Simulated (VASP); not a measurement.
# A VASP study of YbOs (PBE): structure first, properties next

Wanted: the relaxed cell of YbOs and its properties. The steps: full relaxation (PBE), second relaxation, single point with fields (PBE), band structure (PBE), density of states (PBE), core levels (PBE) and ionic relaxation at fixed cell (PBE), changed input. The cell is invented: it takes the structure of COD entry 1523885, YbPd (space group 221 there), with some of its atoms replaced by other elements, volume scaled by an estimate. It may not be a known or stable phase. Left out of this account: 2 further runs (phonons: its modes failed a check; elastic: elastic constants of a metal on too coarse a mesh).

Method: PBE, spin-polarised from a ferromagnetic start; plane waves and PAW (Os, Yb); invented cell, in VASP 6.6.1.

## 1. Starting point

Before any relaxation, the start is as follows. Symmetry: Pm-3m, No. 221, cubic system. Conventional cell: a = 3.445 Å, b = 3.445 Å, c = 3.445 Å, α = 90.00°, β = 90.00°, γ = 90.00°. Nearest to Os lie 8 Yb at 2.98 Å. Yb has 8 Os at 2.98 Å nearest. It derives from YbPd. it takes the structure of COD entry 1523885, YbPd (space group 221 there), with some of its atoms replaced by other elements, volume scaled by an estimate. Farther neighbours are not listed.

As a file:

```cif
data_structure
_symmetry_space_group_name_H-M 'P 1'
_symmetry_Int_Tables_number 1
_cell_length_a 3.4447
_cell_length_b 3.4447
_cell_length_c 3.4447
_cell_angle_alpha 90.000
_cell_angle_beta 90.000
_cell_angle_gamma 90.000
_cell_volume 40.88
loop_
_atom_site_label
_atom_site_type_symbol
_atom_site_fract_x
_atom_site_fract_y
_atom_site_fract_z
_atom_site_occupancy
Os1 Os 0.00000 0.00000 0.00000 1
Yb2 Yb 0.50000 0.50000 0.50000 1
```

## 2. Full relaxation (PBE)

The start need not lie at this functional's minimum. ISIF = 3 frees volume, shape and positions, and EDIFFG sets the threshold on forces and stress at which the search stops. PBE, the usual starting point, adds the gradient of the density.

The input, INCAR:

```
SYSTEM = YbOs
PREC = Accurate
ENCUT = 450
EDIFF = 1E-06
NELM = 100
ISMEAR = 1
SIGMA = 0.2
LREAL = .FALSE.
ALGO = Normal
GGA = PE
ISPIN = 2
MAGMOM = 1 1
LMAXMIX = 6
LORBIT = 11
LWAVE = .FALSE.
LCHARG = .FALSE.
IBRION = 2
NSW = 60
ISIF = 3
EDIFFG = -0.01
```

The input, POSCAR:

```
YbOs
1.0
    3.4447400000      0.0000000000      0.0000000000
    0.0000000000      3.4447400000      0.0000000000
    0.0000000000      0.0000000000      3.4447400000
Os Yb
1 1
Direct
    0.0000000000      0.0000000000      0.0000000000
    0.5000000000      0.5000000000      0.5000000000
```

The input, KPOINTS:

```
Automatic mesh
0
Gamma
7 7 7
0 0 0
```

The projector-augmented-wave data sets are Os and Yb (PBE family, release 64).

Run with:

```console
> mpirun -np 1 vasp_std
```

The log of the run:

```text
[banner, memory and clock lines left out]
running    1 mpi-ranks, on    1 nodes
 distrk:  each k-point on    1 cores,    1 groups
 distr:  one band on    1 cores,    1 groups

 POSCAR found type information on POSCAR OsYb
 POSCAR found :  2 types and       2 ions
 LDA part: xc-table for (Slater+PW92), standard interpolation
 POSCAR, INCAR and KPOINTS ok, starting setup
 FFT: planning ... GRIDC
 FFT: planning ... GRID_SOFT
 FFT: planning ... GRID
 WAVECAR not read
 entering main loop
       N       E                     dE             d eps       ncg     rms          rms(c)
DAV:   1     0.169845085979E+03    0.16985E+03   -0.10995E+04  2326   0.886E+03
DAV:   2     0.130553167341E+02   -0.15679E+03   -0.14849E+03  2151   0.771E+02
DAV:   3    -0.102898407005E+02   -0.23345E+02   -0.21442E+02  2320   0.150E+02
DAV:   4    -0.147807417716E+02   -0.44909E+01   -0.44091E+01  3191   0.526E+01
DAV:   5    -0.151223384742E+02   -0.34160E+00   -0.33489E+00  2799   0.155E+01    0.510E+01
DAV:   6    -0.207980348519E+02   -0.56757E+01   -0.70867E+01  1850   0.545E+02    0.168E+02
DAV:   7    -0.198393677483E+02    0.95867E+00   -0.29811E+00  2759   0.230E+01    0.155E+02
DAV:   8    -0.138622888386E+02    0.59771E+01   -0.15312E+01  2083   0.121E+02    0.342E+01
DAV:   9    -0.142844261684E+02   -0.42214E+00   -0.34453E+00  3036   0.217E+01    0.586E+01
DAV:  10    -0.142174486626E+02    0.66978E-01   -0.22353E-01  2979   0.111E+01    0.512E+01
DAV:  11    -0.143847700365E+02   -0.16732E+00   -0.36051E+00  1965   0.999E+01    0.404E+01
DAV:  12    -0.140974313222E+02    0.28734E+00   -0.20184E-01  2592   0.463E+01    0.404E+01
DAV:  13    -0.140053529650E+02    0.92078E-01   -0.15933E-01  3134   0.328E+01    0.332E+01
DAV:  14    -0.140852523618E+02   -0.79899E-01   -0.14559E-01  2931   0.207E+01    0.202E+01
DAV:  15    -0.140234461187E+02    0.61806E-01   -0.47115E-02  2782   0.186E+01    0.161E+01
DAV:  16    -0.140399121926E+02   -0.16466E-01   -0.19992E-02  2995   0.115E+01    0.117E+01
DAV:  17    -0.140193352839E+02    0.20577E-01   -0.16956E-02  2548   0.113E+01    0.307E+00
DAV:  18    -0.140055870622E+02    0.13748E-01   -0.98569E-03  2641   0.785E+00    0.226E+00
DAV:  19    -0.140051272569E+02    0.45981E-03   -0.39618E-03  3189   0.115E+00    0.218E+00
DAV:  20    -0.140029548074E+02    0.21724E-02   -0.12082E-03  2937   0.149E+00    0.179E+00
DAV:  21    -0.139990278141E+02    0.39270E-02   -0.10049E-02  2618   0.704E+00    0.742E-01
DAV:  22    -0.139993125999E+02   -0.28479E-03   -0.18860E-03  2904   0.103E+00    0.360E-01
DAV:  23    -0.139993552965E+02   -0.42697E-04   -0.29839E-04  3075   0.205E-01    0.225E-01
DAV:  24    -0.139994107734E+02   -0.55477E-04   -0.36763E-05  3027   0.152E-01    0.247E-01
DAV:  25    -0.139995458342E+02   -0.13506E-03   -0.19579E-04  2518   0.762E-01    0.217E-01
DAV:  26    -0.139996096538E+02   -0.63820E-04   -0.13645E-04  2670   0.522E-01    0.234E-01
DAV:  27    -0.139996218067E+02   -0.12153E-04   -0.27257E-05  2957   0.190E-01    0.662E-02
DAV:  28    -0.139996239503E+02   -0.21437E-05   -0.38047E-06  1883   0.355E-02    0.658E-02
DAV:  29    -0.139996311697E+02   -0.72194E-05   -0.13735E-05  2082   0.160E-01    0.515E-02
DAV:  30    -0.139996370956E+02   -0.59259E-05   -0.10694E-05  1981   0.176E-01    0.353E-02
DAV:  31    -0.139996384989E+02   -0.14033E-05   -0.28433E-06  1342   0.733E-02    0.209E-02
DAV:  32    -0.139996389517E+02   -0.45278E-06   -0.14031E-06  1218   0.403E-02
   1 F= -.13999639E+02 E0= -.14011331E+02  d E =-.139996E+02  mag=    -0.0006
 curvature:   0.00 expect dE= 0.000E+00 dE for cont linesearch  0.000E+00
 trial: gam= 0.00000 g(F)=  0.000E+00 g(S)=  0.308E+00 ort = 0.000E+00 (trialstep = 0.100E+01)
 search vector abs. value=  0.308E+00
 bond charge predicted
       N       E                     dE             d eps       ncg     rms          rms(c)
DAV:   1    -0.105004008940E+03   -0.91004E+02   -0.36618E+02  2620   0.777E+02    0.155E+03
DAV:   2    -0.428927896856E+03   -0.32392E+03   -0.52720E+03  2263   0.439E+03    0.157E+04
DAV:   3    -0.640009513761E+03   -0.21108E+03   -0.11666E+03  3222   0.462E+02    0.135E+04
DAV:   4    -0.708401243380E+03   -0.68392E+02   -0.18546E+02  2354   0.132E+02    0.166E+04
DAV:   5    -0.250976165183E+03    0.45743E+03   -0.35140E+02  2454   0.421E+02    0.987E+03
DAV:   6    -0.600227488694E+02    0.19095E+03   -0.78372E+02  2720   0.300E+02    0.358E+03
DAV:   7    -0.222071469196E+02    0.37816E+02   -0.16601E+02  2365   0.128E+02    0.998E+02
DAV:   8    -0.184300375556E+02    0.37771E+01   -0.17852E+01  2457   0.745E+01    0.926E+02
DAV:   9    -0.147146551919E+02    0.37154E+01   -0.17372E+01  3295   0.173E+02    0.695E+02
DAV:  10    -0.147385952836E+02   -0.23940E-01   -0.21459E+00  3047   0.248E+01    0.784E+02
DAV:  11    -0.148583862286E+02   -0.11979E+00   -0.24999E+00  2743   0.102E+02    0.993E+02
DAV:  12    -0.144755508158E+02    0.38284E+00   -0.46436E+00  2315   0.104E+02    0.114E+03
DAV:  13    -0.144183061809E+02    0.57245E-01   -0.22909E+00  2061   0.139E+02    0.129E+03
DAV:  14    -0.144333726613E+02   -0.15066E-01   -0.16134E-01  2582   0.293E+00    0.127E+03
DAV:  15    -0.142605325475E+02    0.17284E+00   -0.11287E-01  2274   0.168E+01    0.123E+03
DAV:  16    -0.143260023839E+02   -0.65470E-01   -0.29173E-02  2907   0.518E+00    0.104E+03
DAV:  17    -0.141679708113E+02    0.15803E+00   -0.30797E-01  2134   0.285E+01    0.683E+02
DAV:  18    -0.141693810087E+02   -0.14102E-02   -0.21058E-01  2513   0.288E+01    0.396E+02
DAV:  19    -0.141997990538E+02   -0.30418E-01   -0.66347E-02  3123   0.149E+01    0.256E+02
DAV:  20    -0.142367106344E+02   -0.36912E-01   -0.29420E-02  2912   0.142E+01    0.190E+02
DAV:  21    -0.142849776444E+02   -0.48267E-01   -0.33079E-02  3070   0.150E+01    0.145E+02
DAV:  22    -0.143103592906E+02   -0.25382E-01   -0.31898E-02  3255   0.867E+00    0.116E+02
DAV:  23    -0.142143650518E+02    0.95994E-01   -0.29841E-02  2613   0.153E+01    0.829E+01
DAV:  24    -0.140581448292E+02    0.15622E+00   -0.95025E-02  2120   0.339E+01    0.613E+01
DAV:  25    -0.140054817023E+02    0.52663E-01   -0.89855E-02  2894   0.250E+01    0.375E+01
DAV:  26    -0.140057958482E+02   -0.31415E-03   -0.27134E-02  2890   0.211E+00    0.258E+01
DAV:  27    -0.140130894262E+02   -0.72936E-02   -0.86973E-03  2484   0.716E+00    0.389E+01
DAV:  28    -0.140046784465E+02    0.84110E-02   -0.95320E-03  2299   0.740E+00    0.267E+01
DAV:  29    -0.140033008722E+02    0.13776E-02   -0.42018E-03  2508   0.453E+00    0.113E+01
DAV:  30    -0.140033081105E+02   -0.72383E-05   -0.69353E-04  3288   0.762E-01    0.517E+00
DAV:  31    -0.140033171802E+02   -0.90697E-05   -0.94050E-05  3256   0.236E-01    0.275E+00
DAV:  32    -0.140032964383E+02    0.20742E-04   -0.40527E-05  2919   0.285E-01    0.145E+00
DAV:  33    -0.140032898184E+02    0.66200E-05   -0.72497E-06  1903   0.160E-01    0.656E-01
DAV:  34    -0.140032886555E+02    0.11629E-05   -0.19406E-06  1431   0.583E-02    0.383E-01
DAV:  35    -0.140032879330E+02    0.72250E-06   -0.70137E-07  1120   0.493E-02
   2 F= -.14003288E+02 E0= -.14008829E+02  d E =-.364898E-02  mag=    -0.0000
[... from here on, the cycles between the ionic steps are left out ...]
   3 F= -.14090402E+02 E0= -.14098662E+02  d E =-.907629E-01  mag=    -0.0001
   4 F= -.14089944E+02 E0= -.14098380E+02  d E =-.903053E-01  mag=    -0.0000
   5 F= -.14090223E+02 E0= -.14098569E+02  d E =-.905841E-01  mag=    -0.0000
   6 F= -.14090271E+02 E0= -.14098594E+02  d E =-.478329E-04  mag=    -0.0000
   7 F= -.14090366E+02 E0= -.14098593E+02  d E =-.143289E-03  mag=     0.0000
   8 F= -.14090366E+02 E0= -.14098638E+02  d E =0.343832E-06  mag=    -0.0000
   9 F= -.14090366E+02 E0= -.14098642E+02  d E =-.763484E-07  mag=    -0.0000
  10 F= -.14090367E+02 E0= -.14098644E+02  d E =-.817547E-06  mag=    -0.0000
 curvature:  -0.00 expect dE=-0.400E-06 dE for cont linesearch -0.400E-06
 ZBRENT: increasing intervall
 opt :   0.0030  next Energy=   -14.090368 (dE=-0.191E-05)
 bond charge predicted
       N       E                     dE             d eps       ncg     rms          rms(c)
DAV:   1    -0.140903709730E+02   -0.38780E-05   -0.85463E-06  1988   0.149E-01    0.227E-02
DAV:   2    -0.140904675687E+02   -0.96596E-04   -0.26102E-04  1932   0.122E+00    0.123E-01
DAV:   3    -0.140903686238E+02    0.98945E-04   -0.21292E-04  1916   0.113E+00    0.799E-03
DAV:   4    -0.140903685354E+02    0.88465E-07   -0.11645E-06  1205   0.394E-02
  11 F= -.14090369E+02 E0= -.14098651E+02  d E =-.222589E-05  mag=     0.0000
 curvature:  -0.01 expect dE=-0.113E-06 dE for cont linesearch -0.113E-06
 trial: gam=-0.05347 g(F)=  0.506E-61 g(S)=  0.184E-04 ort = 0.349E-03 (trialstep = 0.127E-02)
 search vector abs. value=  0.423E-08
 reached required accuracy - stopping structural energy minimisation
```

Run time: 2.1 min. Hardware: 1 MPI rank of Intel Xeon 6975P-C (Granite Rapids), shared host; peak memory 0.18 GiB.

The logs omit lines about the potential files and the build; timing stands in the text.

From OUTCAR (step 2):

```text
ion  position               nearest neighbor table
   1  0.000  0.000  0.000-   2 2.98   2 2.98   2 2.98   2 2.98   2 2.98   2 2.98   2 2.98   2 2.98

  LATTYP: Found a simple cubic cell.
 ALAT       =     3.4447400000

 Subroutine GETGRP returns: Found 48 space group operations
 (whereof 48 operations were pure point group operations)

The static configuration has the point symmetry O_h .

 Found     20 irreducible k-points:

   k-points           NKPTS =     20   k-points in BZ     NKDIM =     20   number of bands    NBANDS=     21

   dimension x,y,z NGX =    24 NGY =   24 NGZ =   24
   dimension x,y,z NGXF=    48 NGYF=   48 NGZF=   48

   ENCUT  =  450.0 eV  33.07 Ry    5.75 a.u.   5.96  5.96  5.96*2*pi/ulx,y,z

   NELECT =      32.0000    total number of electrons

 k-points in reciprocal lattice and weights: Automatic mesh
   0.00000000  0.00000000  0.00000000       0.003
   0.14285714  0.00000000  0.00000000       0.017
   0.28571429  0.00000000  0.00000000       0.017
   0.42857143  0.00000000  0.00000000       0.017
   0.14285714  0.14285714  0.00000000       0.035
   0.28571429  0.14285714  0.00000000       0.070
   0.42857143  0.14285714  0.00000000       0.070
   0.28571429  0.28571429  0.00000000       0.035
   0.42857143  0.28571429  0.00000000       0.070
[...]
0.42857143  0.42857143  0.28571429       0.070
   0.42857143  0.42857143  0.42857143       0.023

 average (electrostatic) potential at core
       1 -46.9188       2 -32.4531

 E-fermi :   4.3064

 spin component 1
 k-point     1 :       0.0000    0.0000    0.0000
  band No.  band energies     occupation
    ...
     13       3.7974      1.00094
     14       3.7974      1.00094
     15       3.8979      1.00695
     16       3.8979      1.00695
     17       3.8979      1.00695
     18       8.9186      0.00000
     19       8.9186      0.00000
     20      13.1966      0.00000
     21      13.1966      0.00000

 k-point     2 :       0.1429    0.0000    0.0000
  band No.  band energies     occupation
    ...
     13       3.7800      1.00063
     14       3.7800      1.00063
     15       4.0802      1.03392
     16       4.0802      1.03392
     17       4.1863      0.92022
     18       8.4144      0.00000
     19       8.9335      0.00000
     20      11.0241      0.00000
     21      11.0241      0.00000

 k-point     3 :       0.2857    0.0000    0.0000
  band No.  band energies     occupation
    ...
     12       3.8123      1.00132
     13       3.8123      1.00132
     14       3.8608      1.00357
     15       4.2433      0.75308
     16       4.2433      0.75308
     17       4.5715     -0.03411
     18       7.2985     -0.00000
     19       7.8769     -0.00000
     20       9.3173      0.00000
     21       9.3173      0.00000

 k-point     4 :       0.4286    0.0000    0.0000
  band No.  band energies     occupation
    ...
     10       3.3176      1.00000
     11       3.6615      1.00003
     12       3.8421      1.00248
     13       3.8421      1.00248
     14       4.0246      1.03144
     15       4.3440      0.34390
     16       4.3440      0.34390
     17       4.8500     -0.00041
     18       6.2617     -0.00000
     19       6.3281     -0.00000
    ...

 k-point     5 :       0.1429    0.1429    0.0000
  band No.  band energies     occupation
    ...
     12       3.7759      1.00057
     13       3.7856      1.00072
     14       3.8051      1.00112
     15       3.9231      1.01037
     16       4.1290      1.00906
     17       4.4696      0.00602
     18       8.3953      0.00000
     19       8.8262      0.00000
     20       9.4478      0.00000
     21      10.3028      0.00000

 k-point     6 :       0.2857    0.1429    0.0000
  band No.  band energies     occupation
    ...
     12       3.8090      1.00123
     13       3.8306      1.00195
     14       3.8439      1.00257
     15       4.0044      1.02720
     16       4.1958      0.89788
     17       4.5941     -0.03028
     18       7.5604     -0.00000
     19       7.7448     -0.00000
     20       8.9929      0.00000
     21       9.4734      0.00000

  Total       -0.0159443     -0.0159443     -0.0159443     -0.0000000      0.0000000      0.0000000
  in kB       -0.6758055     -0.6758055     -0.6758055     -0.0000000      0.0000000      0.0000000
  external PRESSURE =      -0.6758055 kB  Pullay stress =       0.0000000 kB

  energy-cutoff  :      450.00
  volume of cell :       37.80
      direct lattice vectors                 reciprocal lattice vectors
     3.356072377 -0.000000000 -0.000000000     0.297967352  0.000000000  0.000000000
    -0.000000000  3.356072377 -0.000000000     0.000000000  0.297967352  0.000000000
    -0.000000000 -0.000000000  3.356072377     0.000000000  0.000000000  0.297967352

 POSITION                                       TOTAL-FORCE (eV/Angst)
 -----------------------------------------------------------------------------------
      0.00000     -0.00000     -0.00000        -0.000000     -0.000000      0.000000
      1.67804      1.67804      1.67804         0.000000      0.000000      0.000000
 -----------------------------------------------------------------------------------
    total drift:                                0.000000     -0.000000     -0.000000

  FREE ENERGIE OF THE ION-ELECTRON SYSTEM (eV)
  ---------------------------------------------------
  free  energy   TOTEN  =       -14.0903685354 eV

  energy  without entropy=      -14.1152154911  energy(sigma->0) =      -14.09865085

 reached required accuracy - stopping structural energy minimisation

 total charge
# of ion       s       p       d       f       tot
--------------------------------------------------
    1        0.649   0.309   6.102   0.000   7.060
    2        2.217   6.117   0.683  13.364  22.380
--------------------------------------------------
tot          2.866   6.425   6.785  13.364  29.440

 magnetization (x)
# of ion       s       p       d       f       tot
--------------------------------------------------
    1       -0.000  -0.000   0.000   0.000   0.000
    2        0.000   0.000  -0.000   0.000   0.000
--------------------------------------------------
tot          0.000   0.000   0.000   0.000   0.000

[... 4 further parts left out ...]
```

The k-mesh is coarse for a metal. The run keeps the 48 symmetry operations of its start, so it cannot find a distortion of lower symmetry.

Step by step:

| step | energy less that of the first step (eV) | largest force (eV/Å) | pressure (GPa) | volume (Å³) |
| --- | --- | --- | --- | --- |
| 1 | 0.0000 | 0.0000 | -8.09 | 40.88 |
| 2 | -0.0036 | 0.0000 | 10.56 | 35.07 |
| 3 | -0.0908 | 0.0000 | 0.54 | 37.77 |
| 4 | -0.0903 | 0.0000 | -0.41 | 37.95 |
| 5 | -0.0906 | 0.0000 | -0.53 | 37.87 |
| 6 | -0.0906 | 0.0000 | -0.38 | 37.85 |
| 7 | -0.0907 | 0.0000 | -1.19 | 37.80 |
| 8 | -0.0907 | 0.0000 | -0.32 | 37.80 |
| 9 | -0.0907 | 0.0000 | -0.25 | 37.80 |
| 10 | -0.0907 | 0.0000 | -0.21 | 37.80 |
| 11 | -0.0907 | 0.0000 | -0.07 | 37.80 |

| conventional cell, symmetrised | before | after | change |
| --- | --- | --- | --- |
| a (Å) | 3.445 | 3.356 | -2.6 % |
| b (Å) | 3.445 | 3.356 | -2.6 % |
| c (Å) | 3.445 | 3.356 | -2.6 % |
| volume (Å³/atom) | 20.44 | 18.90 | -7.5 % |

The relaxed structure:

```cif
data_structure
_symmetry_space_group_name_H-M 'P 1'
_symmetry_Int_Tables_number 1
_cell_length_a 3.3561
_cell_length_b 3.3561
_cell_length_c 3.3561
_cell_angle_alpha 90.000
_cell_angle_beta 90.000
_cell_angle_gamma 90.000
_cell_volume 37.80
loop_
_atom_site_label
_atom_site_type_symbol
_atom_site_fract_x
_atom_site_fract_y
_atom_site_fract_z
_atom_site_occupancy
Os1 Os 0.00000 0.00000 0.00000 1
Yb2 Yb 0.50000 0.50000 0.50000 1
```

This step gave:

```yaml
electrons: 32
bands: 21
irreducible_k_points: 20
symmetry_operations: 48
free_energy_toten: -14.09 eV
energy_at_zero_smearing: -14.10 eV
fermi_energy: 4.306 eV
pressure: -0.06758 GPa
metallic: yes
scf_cycles_over_all_ionic_steps: 171
```

The spin moment in the PAW sphere vanishes on all atoms.

It ends with forces that vanish by symmetry and a pressure of -0.07 GPa.

[end of part 1 of 4]

[Lines on the potential files, build, host, timing and source positions are cut from VASP's logs without a mark.]

[Logs are printed without paths, hosts, clocks, repeated set-up lines and the standing remarks that a program may print on its own settings, such as how far it seeks lower states.]

[Hosts, paths, dates, database ids (printed as entryN), source tags and the programs' standing remarks are cut or masked in the printed files.]

[A measured line is paired with the nearest computed mode of its activity, which favours agreement.]

[In band tables of VASP the shares of atoms and orbitals are scaled to a sum of 1 inside the atoms' spheres.]
